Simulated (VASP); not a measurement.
A run of VASP 6.6.1:

Contents of INCAR:

```
SYSTEM = TiPd
PREC     = Accurate       ! precision mode
ENCUT    = 520            ! plane-wave cutoff, eV
EDIFF    = 1E-8           ! SCF threshold, eV
ISMEAR   = -1             ! smearing method
SIGMA    = 0.08           ! smearing width, eV
LREAL    = .FALSE.        ! projectors in reciprocal space
LASPH    = .TRUE.         ! aspherical terms in the spheres
NELM     = 80             ! most SCF steps
ALGO     = Normal         ! electronic algorithm
ISIF     = 2              ! what is computed and relaxed
LWAVE    = .FALSE.        ! write WAVECAR
LCHARG   = .FALSE.        ! write CHGCAR
GGA      = PS             ! functional
LEFG     = .TRUE.       
NBANDS   = 18             ! bands
```

File KPOINTS:

```
Automatic mesh
0
G
  13 13 13
  0 0 0
```

File POSCAR:

```
TiPd
1.0
    3.2436000000      0.0000000000      0.0000000000
    0.0000000000      3.2436000000      0.0000000000
    0.0000000000      0.0000000000      3.1800000000
Ti Pd
1 1
Direct
    0.5000000000      0.5000000000      0.5000000000
    0.0000000000      0.0000000000      0.0000000000
```

Potentials or basis: VASP PAW PBE potentials, release 64 (Ti_sv, Pd).

Launch:

```bash
$ cat potpaw_PBE.64/Ti_sv/POTCAR potpaw_PBE.64/Pd/POTCAR > POTCAR
$ mpirun -np 1 vasp_std > vasp.out
```

Hardware: 1 thread of Intel(R) Xeon(R) Platinum 8488C (Sapphire Rapids), on a shared host.

Question: Estimate the wall time of this run.

Answer: Run time: 39 s on 1 thread of Intel(R) Xeon(R) Platinum 8488C (Sapphire Rapids) (shared host), peak memory 0.24 GiB. Counts: scf iterations 16, k points 196.
